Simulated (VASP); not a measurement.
# Dynamics of BrF3 at finite temperature, part 2 of 4

Wanted: temperature, pressure and structure of BrF3 along a short trajectory. The start is a cell from a database of measured crystal structures.

VASP 6.6.1; PBEsol; plane waves and PAW (Br, F).

So far. Step 2 (Relax the host): The run used up its steps with a largest force of 0.06 eV/Å at its last finished step, so it is continued.

### Step 3. Going on with the relaxation

The relaxation goes on from its last finished geometry.

File INCAR:

```
SYSTEM = BrF3
PREC = Accurate
ENCUT = 520
EDIFF = 1E-06
NELM = 120
ISMEAR = 0
SIGMA = 0.1
LREAL = .FALSE.
ALGO = Normal
GGA = PS
NBANDS = 36
LORBIT = 11
LWAVE = .FALSE.
LCHARG = .FALSE.
KPAR = 4
IBRION = 1
NSW = 40
ISIF = 3
EDIFFG = -0.02
POTIM = 0.3
```

File POSCAR:

```
BrF3
1.0
    2.7352744430     -3.8255784149      0.0000000000
    2.7352744430      3.8255784149      0.0000000000
    0.0000000000      0.0000000000      6.1539391701
Br F
2 6
Direct
    0.6604371329      0.3395628671      0.4363314126
    0.3395628671      0.6604371329      0.9363314126
    0.7611247556      0.2388752444      0.1737127091
    0.2388752444      0.7611247556      0.6737127091
    0.4285356503      0.5714643497      0.2684042539
    0.5714643497      0.4285356503      0.7684042539
    0.8740662966      0.1259337034      0.5595516245
    0.1259337034      0.8740662966      0.0595516245
```

File KPOINTS:

```
Automatic mesh
0
Gamma
5 5 3
0 0 0
```

PAW data sets: Br and F (PBE family, release 64).

Launch:

```bash
mpirun -np 4 vasp_std
```

The log of the run:

```text
[banner, memory and clock lines left out]
running    4 mpi-ranks, on    1 nodes
 distrk:  each k-point on    1 cores,    4 groups
 distr:  one band on    1 cores,    1 groups

 POSCAR found type information on POSCAR BrF
 POSCAR found :  2 types and       8 ions
 [... a notice as in an earlier step ...]

 LDA part: xc-table for (Slater+PW92), standard interpolation
 POSCAR, INCAR and KPOINTS ok, starting setup
 FFT: planning ... GRIDC
 FFT: planning ... GRID_SOFT
 FFT: planning ... GRID
 WAVECAR not read
 entering main loop
       N       E                     dE             d eps       ncg     rms          rms(c)
DAV:   1     0.413536291804E+03    0.41354E+03   -0.31026E+04  1296   0.145E+03
DAV:   2    -0.246815794583E+01   -0.41600E+03   -0.40952E+03  1572   0.335E+02
DAV:   3    -0.282861555217E+02   -0.25818E+02   -0.25662E+02  1552   0.891E+01
DAV:   4    -0.284986032228E+02   -0.21245E+00   -0.21225E+00  1468   0.908E+00
DAV:   5    -0.285004538430E+02   -0.18506E-02   -0.18504E-02  1556   0.836E-01    0.333E+01
DAV:   6    -0.232713880329E+02    0.52291E+01   -0.13476E+01  1372   0.263E+01    0.219E+01
DAV:   7    -0.229658884101E+02    0.30550E+00   -0.22147E+00  1456   0.867E+00    0.184E+01
DAV:   8    -0.229966811414E+02   -0.30793E-01   -0.60463E-01  1408   0.552E+00    0.577E+00
DAV:   9    -0.229146592236E+02    0.82022E-01   -0.28050E-01  1360   0.354E+00    0.224E+00
DAV:  10    -0.229138178487E+02    0.84137E-03   -0.95130E-03  1576   0.607E-01    0.126E+00
DAV:  11    -0.229136974679E+02    0.12038E-03   -0.15857E-03  1380   0.254E-01    0.436E-01
DAV:  12    -0.229137145080E+02   -0.17040E-04   -0.15236E-04  1432   0.766E-02    0.224E-02
DAV:  13    -0.229137184772E+02   -0.39691E-05   -0.24379E-05  1512   0.338E-02    0.472E-02
DAV:  14    -0.229137198483E+02   -0.13712E-05   -0.24454E-06   956   0.113E-02    0.289E-02
DAV:  15    -0.229137200790E+02   -0.23070E-06   -0.38435E-07   820   0.634E-03
   1 F= -.22913720E+02 E0= -.22913720E+02  d E =-.229137E+02
 BRION: g(F)=  0.434E-03 g(S)=  0.101E-02
 bond charge predicted
       N       E                     dE             d eps       ncg     rms          rms(c)
DAV:   1    -0.229153002587E+02   -0.15804E-02   -0.15979E-01  1304   0.269E+00    0.463E-01
DAV:   2    -0.229149432942E+02    0.35696E-03   -0.33594E-03  1556   0.365E-01    0.175E-01
DAV:   3    -0.229146681431E+02    0.27515E-03   -0.21821E-04  1444   0.122E-01    0.556E-02
DAV:   4    -0.229146324904E+02    0.35653E-04   -0.64495E-05  1528   0.672E-02    0.984E-03
DAV:   5    -0.229146326517E+02   -0.16123E-06   -0.67735E-06  1348   0.178E-02
   2 F= -.22914633E+02 E0= -.22914633E+02  d E =-.912573E-03
[... from here on, the cycles between the ionic steps are left out ...]
   3 F= -.22915161E+02 E0= -.22915161E+02  d E =-.528155E-03
   4 F= -.22916231E+02 E0= -.22916231E+02  d E =-.107067E-02
   5 F= -.22917250E+02 E0= -.22917250E+02  d E =-.101893E-02
   6 F= -.22918442E+02 E0= -.22918442E+02  d E =-.119144E-02
   7 F= -.22917711E+02 E0= -.22917711E+02  d E =0.730753E-03
   8 F= -.22918193E+02 E0= -.22918193E+02  d E =-.481714E-03
   9 F= -.22917062E+02 E0= -.22917062E+02  d E =0.113049E-02
  10 F= -.22919129E+02 E0= -.22919129E+02  d E =-.206680E-02
  11 F= -.22920153E+02 E0= -.22920153E+02  d E =-.102392E-02
  12 F= -.22920222E+02 E0= -.22920222E+02  d E =-.687612E-04
  13 F= -.22920348E+02 E0= -.22920348E+02  d E =-.126296E-03
  14 F= -.22920574E+02 E0= -.22920574E+02  d E =-.225724E-03
  15 F= -.22920405E+02 E0= -.22920405E+02  d E =0.168887E-03
  16 F= -.22920538E+02 E0= -.22920538E+02  d E =-.132859E-03
  17 F= -.22920272E+02 E0= -.22920272E+02  d E =0.265914E-03
  18 F= -.22920209E+02 E0= -.22920209E+02  d E =0.631077E-04
  19 F= -.22920666E+02 E0= -.22920666E+02  d E =-.457269E-03
  20 F= -.22920049E+02 E0= -.22920049E+02  d E =0.616690E-03
  21 F= -.22920218E+02 E0= -.22920218E+02  d E =-.168450E-03
  22 F= -.22919735E+02 E0= -.22919735E+02  d E =0.482551E-03
  23 F= -.22920102E+02 E0= -.22920102E+02  d E =-.366452E-03
  24 F= -.22919465E+02 E0= -.22919465E+02  d E =0.636388E-03
  25 F= -.22919225E+02 E0= -.22919225E+02  d E =0.239911E-03
  26 F= -.22919753E+02 E0= -.22919753E+02  d E =-.527107E-03
  27 F= -.22918787E+02 E0= -.22918787E+02  d E =0.965534E-03
  28 F= -.22919939E+02 E0= -.22919939E+02  d E =-.115160E-02
  29 F= -.22921073E+02 E0= -.22921073E+02  d E =-.113401E-02
  30 F= -.22920642E+02 E0= -.22920642E+02  d E =0.430681E-03
  31 F= -.22920789E+02 E0= -.22920789E+02  d E =-.146692E-03
  32 F= -.22920544E+02 E0= -.22920544E+02  d E =0.244167E-03
  33 F= -.22920892E+02 E0= -.22920892E+02  d E =-.347800E-03
  34 F= -.22920573E+02 E0= -.22920573E+02  d E =0.319331E-03
  35 F= -.22919898E+02 E0= -.22919898E+02  d E =0.675150E-03
  36 F= -.22921449E+02 E0= -.22921449E+02  d E =-.155102E-02
  37 F= -.22923173E+02 E0= -.22923173E+02  d E =-.172435E-02
 BRION: g(F)=  0.626E-04 g(S)=  0.279E-05
 BRIONS problems: POTIM should be increased
 retain N=  1 mean eig=22.00
 eig:  22.000
 bond charge predicted
       N       E                     dE             d eps       ncg     rms          rms(c)
DAV:   1    -0.229232593798E+02   -0.86178E-04   -0.10588E-01  1296   0.216E+00    0.105E-01
DAV:   2    -0.229233682687E+02   -0.10889E-03   -0.20285E-03  1392   0.285E-01    0.541E-02
DAV:   3    -0.229233463650E+02    0.21904E-04   -0.30647E-05  1452   0.535E-02    0.243E-02
DAV:   4    -0.229233419736E+02    0.43914E-05   -0.13327E-05  1508   0.290E-02    0.623E-03
DAV:   5    -0.229233420017E+02   -0.28067E-07   -0.13493E-06   796   0.734E-03
  38 F= -.22923342E+02 E0= -.22923342E+02  d E =-.168875E-03
 BRION: g(F)=  0.503E-04 g(S)=  0.566E-05 retain N=  1 mean eig= 0.31
 eig:   0.308
 reached required accuracy - stopping structural energy minimisation
```

The job ended after 3.4 min (4 MPI ranks of Intel Xeon 6975P-C (Granite Rapids), shared host; peak memory 1.1 GiB; 14 min of CPU time).

OUTCAR, selected parts (step 3):

```text
  LATTYP: Found a base centered orthorhombic cell.
 ALAT       =     5.4705488860
 B/A-ratio  =     1.3986086203
 C/A-ratio  =     1.1249217032

 Found     18 irreducible k-points:

   dimension x,y,z NGX =    36 NGY =   36 NGZ =   48
   dimension x,y,z NGXF=    72 NGYF=   72 NGZF=   96

   ENCUT  =  520.0 eV  38.22 Ry    6.18 a.u.   8.74  8.74 11.44*2*pi/ulx,y,z

   NELECT =      56.0000    total number of electrons

 E-fermi :  -0.4105

 k-point     1 :       0.0000    0.0000    0.0000
  band No.  band energies     occupation
    ...
     24      -3.6092      2.00000
     25      -3.3589      2.00000
     26      -2.8862      2.00000
     27      -1.5364      2.00000
     28      -1.5353      2.00000
     29       1.2359      0.00000
     30       1.5809      0.00000
     31       2.8938      0.00000
     32       3.3675      0.00000
     33       6.4408      0.00000
    ...

 k-point     2 :       0.2000   -0.0000    0.0000
  band No.  band energies     occupation
    ...
     24      -3.5935      2.00000
     25      -3.3509      2.00000
     26      -2.9456      2.00000
     27      -1.7205      2.00000
     28      -1.3542      2.00000
     29       1.3295      0.00000
     30       1.6490      0.00000
     31       2.8145      0.00000
     32       3.2900      0.00000
     33       6.9184      0.00000
    ...

  Total        0.0017615      0.0385871      0.0084543      0.0000000      0.0000000      0.0000000
  in kB        0.0214788      0.4705003      0.1030845      0.0000000      0.0000000      0.0000000
  external PRESSURE =       0.1983545 kB  Pullay stress =       0.0000000 kB

  energy-cutoff  :      520.00
  volume of cell :      131.40
      direct lattice vectors                 reciprocal lattice vectors
     2.779696202 -3.890361706  0.000000000     0.179875772 -0.128522754  0.000000000
     2.779696202  3.890361706  0.000000000     0.179875772  0.128522754  0.000000000
     0.000000000  0.000000000  6.075406605     0.000000000  0.000000000  0.164598037

 POSITION                                       TOTAL-FORCE (eV/Angst)
 -----------------------------------------------------------------------------------
      2.77970     -1.25328      2.64705         0.000000      0.004183     -0.004359
      2.77970      1.25328      5.68475         0.000000     -0.004183     -0.004359
      2.77970     -2.05420      1.04527         0.000000     -0.012569     -0.004559
      2.77970      2.05420      4.08297         0.000000      0.012569     -0.004559
      2.77970      0.53087      1.61141         0.000000     -0.014831     -0.008192
      2.77970     -0.53087      4.64911         0.000000      0.014831     -0.008192
      2.77970     -2.87099      3.43272         0.000000      0.008627      0.017111
      2.77970      2.87099      0.39501         0.000000     -0.008627      0.017111
 -----------------------------------------------------------------------------------
    total drift:                                0.000001     -0.000000     -0.001875

  FREE ENERGIE OF THE ION-ELECTRON SYSTEM (eV)
  ---------------------------------------------------
  free  energy   TOTEN  =       -22.9233420017 eV

  energy  without entropy=      -22.9233420017  energy(sigma->0) =      -22.92334200

 reached required accuracy - stopping structural energy minimisation

 total charge
# of ion       s       p       d       tot
------------------------------------------
    1        1.705   2.607   0.239   4.551
    2        1.705   2.607   0.239   4.551
    3        1.757   4.258   0.000   6.015
    4        1.757   4.258   0.000   6.015
    5        1.749   4.270   0.000   6.019
    6        1.749   4.270   0.000   6.019
    7        1.756   4.256   0.000   6.013
    8        1.756   4.256   0.000   6.013
--------------------------------------------------
tot         13.934  30.783   0.478  45.195

[... 3 parts as in an earlier step ...]

[... 7 further parts left out ...]
```

CONTCAR:

```
BrF3
   1.00000000000000
     2.7796962016574609   -3.8903617059191462    0.0000000000000000
     2.7796962016574609    3.8903617059191462    0.0000000000000000
     0.0000000000000000    0.0000000000000000    6.0754066046959281
  Br              F
     2     6
Direct
     0.6610749410664037    0.3389250589335936    0.4356984581962196
     0.3389250589335936    0.6610749410664037    0.9356984581962208
     0.7640108545287783    0.2359891454712186    0.1720488618805622
     0.2359891454712186    0.7640108545287783    0.6720488618805633
     0.4317706602286966    0.5682293397713035    0.2652342846093707
     0.5682293397713034    0.4317706602286966    0.7652342846093754
     0.8689871557960143    0.1310128442039854    0.5650183954138505
     0.1310128442039854    0.8689871557960143    0.0650183954138486
```

The gap is read on the k-mesh alone, so it is an upper bound where the band edges lie off the mesh. The PAW data sets were made with PBE, which is usual practice but a small mismatch for other functionals. The run keeps the 4 symmetry operations of its start, so it cannot find a distortion of lower symmetry.

Step by step (22 of 38):

```
step  energy less that of the first step (eV)  largest force (eV/Å)  pressure (GPa)  volume (Å³)
   1                                   0.0000                0.0609           -0.06       128.79
   3                                  -0.0014                0.0532            0.05       128.90
   5                                  -0.0035                0.0419            0.09       129.50
   6                                  -0.0047                0.0434            0.11       130.01
   8                                  -0.0045                0.0404            0.06       129.89
  10                                  -0.0054                0.0377            0.07       130.28
  12                                  -0.0065                0.0329            0.02       130.81
  13                                  -0.0066                0.0315            0.01       130.83
  15                                  -0.0067                0.0316            0.01       130.84
  17                                  -0.0066                0.0327            0.02       130.82
  19                                  -0.0069                0.0308            0.00       130.88
  20                                  -0.0063                0.0311            0.02       130.80
  22                                  -0.0060                0.0320            0.02       130.76
  24                                  -0.0057                0.0331            0.01       130.73
  26                                  -0.0060                0.0304            0.03       130.76
  27                                  -0.0051                0.0326            0.01       130.66
  29                                  -0.0074                0.0272            0.05       130.90
  31                                  -0.0071                0.0274            0.02       130.90
  33                                  -0.0072                0.0274            0.01       130.92
  34                                  -0.0069                0.0289            0.02       130.86
  36                                  -0.0077                0.0250            0.03       131.00
  38                                  -0.0096                0.0192            0.02       131.40
```

```
conventional cell, symmetrised  before  after  change
                         a (Å)   5.471  5.559  +1.6 %
                         b (Å)   7.651  7.781  +1.7 %
                         c (Å)   6.154  6.075  -1.3 %
              volume (Å³/atom)   16.10  16.42  +2.0 %
```

The atoms that moved most (Å, as changes of fractional coordinates times the final cell):

```
atom     dx      dy      dz  length
  F7  0.000   0.040   0.033   0.052
  F8  0.000  -0.040   0.033   0.052
  F5  0.000  -0.025  -0.019   0.032
  F6  0.000   0.025  -0.019   0.032
  F4  0.000   0.022  -0.010   0.025
  F3  0.000  -0.022  -0.010   0.025
 Br1  0.000  -0.005  -0.004   0.006
 Br2  0.000   0.005  -0.004   0.006
```

The relaxed structure:

```
Br F
1.0
     2.77970   -3.89036    0.00000
     2.77970    3.89036    0.00000
     0.00000    0.00000    6.07541
Br F
2 6
Direct
  0.66107 0.33893 0.43570
  0.33893 0.66107 0.93570
  0.76401 0.23599 0.17205
  0.23599 0.76401 0.67205
  0.43177 0.56823 0.26523
  0.56823 0.43177 0.76523
  0.86899 0.13101 0.56502
  0.13101 0.86899 0.06502
```

A gap read on the k-mesh alone can miss the band edges.

Numbers from this step:

```yaml
electronic_cycles: 237
electrons: 56
free_energy_toten: -22.92 eV
fermi_energy: -0.4105 eV
metallic: no
gap_on_the_k_mesh: 2.125 eV
least_direct_gap_on_the_k_mesh: 2.362 eV
```

The run ended after 38 ionic steps, 0.010 eV below its first step, once forces and stress met EDIFFG = -0.02.

(Part 2 of 4 ends here.)

[Lines on the potential files, build, host, timing and source positions are cut from VASP's logs without a mark.]

[Logs are printed without paths, hosts, clocks, repeated set-up lines and the standing remarks that a program may print on its own settings, such as how far it seeks lower states.]

[Hosts, paths, dates, database ids (printed as entryN), source tags and the programs' standing remarks are cut or masked in the printed files.]

[Runs that stopped without an error message from VASP are left out.]
